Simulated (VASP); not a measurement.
Wanted: the native input for a VASP 6.6.1 run.

```
Task                   : single point
Functional             : PBE
Potentials or basis    : VASP PAW PBE potentials, release 64 (Ta_pv, F)
Cutoff                 : 520 eV
k mesh                 : 6 × 6 × 6
Occupations            : fermi-dirac, width 0.15 eV
Spin                   : no spin polarisation
Dipole correction      : no
Further INCAR settings : ALGO = Normal; EDIFF = 1e-06; NBANDS = 24
```

The structure of TaF3 lies in POSCAR:

```
TaF3
1.0
    3.8684152567      0.0000000000      0.0000000000
    0.0000000000      3.8684152567      0.0000000000
    0.0000000000      0.0000000000      3.8684152567
Ta F
1 3
Direct
    0.0000000000      0.0000000000      0.0000000000
    0.5000000000      0.0000000000      0.0000000000
    0.0000000000      0.5000000000      0.0000000000
    0.0000000000      0.0000000000      0.5000000000
```

These files were run (other wordings do the same):

INCAR

```
SYSTEM = TaF3
ALGO     = Normal         ! electronic algorithm
EDIFF    = 1E-6           ! SCF threshold, eV
ENCUT    = 520            ! plane-wave cutoff, eV
GGA      = PE             ! functional
ISIF     = 2              ! what is computed and relaxed
ISMEAR   = -1             ! smearing method
LASPH    = .True.         ! aspherical terms in the spheres
LCHARG   = .False.        ! write CHGCAR
LREAL    = .False.        ! projectors in reciprocal space
LWAVE    = .False.        ! write WAVECAR
NBANDS   = 24             ! bands
NELM     = 100            ! most SCF steps
PREC     = Accurate       ! precision mode
SIGMA    = 0.15           ! smearing width, eV
```

KPOINTS

```
k-points
0
Gamma
  6 6 6
  0 0 0
```

Potentials or basis: VASP PAW PBE potentials, release 64 (Ta_pv, F).

The run is started by

```bash
$ cat potpaw_PBE.64/Ta_pv/POTCAR potpaw_PBE.64/F/POTCAR > POTCAR
$ mpirun -np 1 vasp_std > vasp.out
```

It gave:

```json
{"Pressure": "32.0 GPa", "Band gap on the k mesh": "none (metal or under the smearing width)"}
```

Caveat: the pressure on the cell as given is tens of GPa.

It took 23 s on 1 thread of AMD EPYC 7R43 64-Core Processor (Zen 3), with other jobs on the host, peak memory 0.14 GiB.
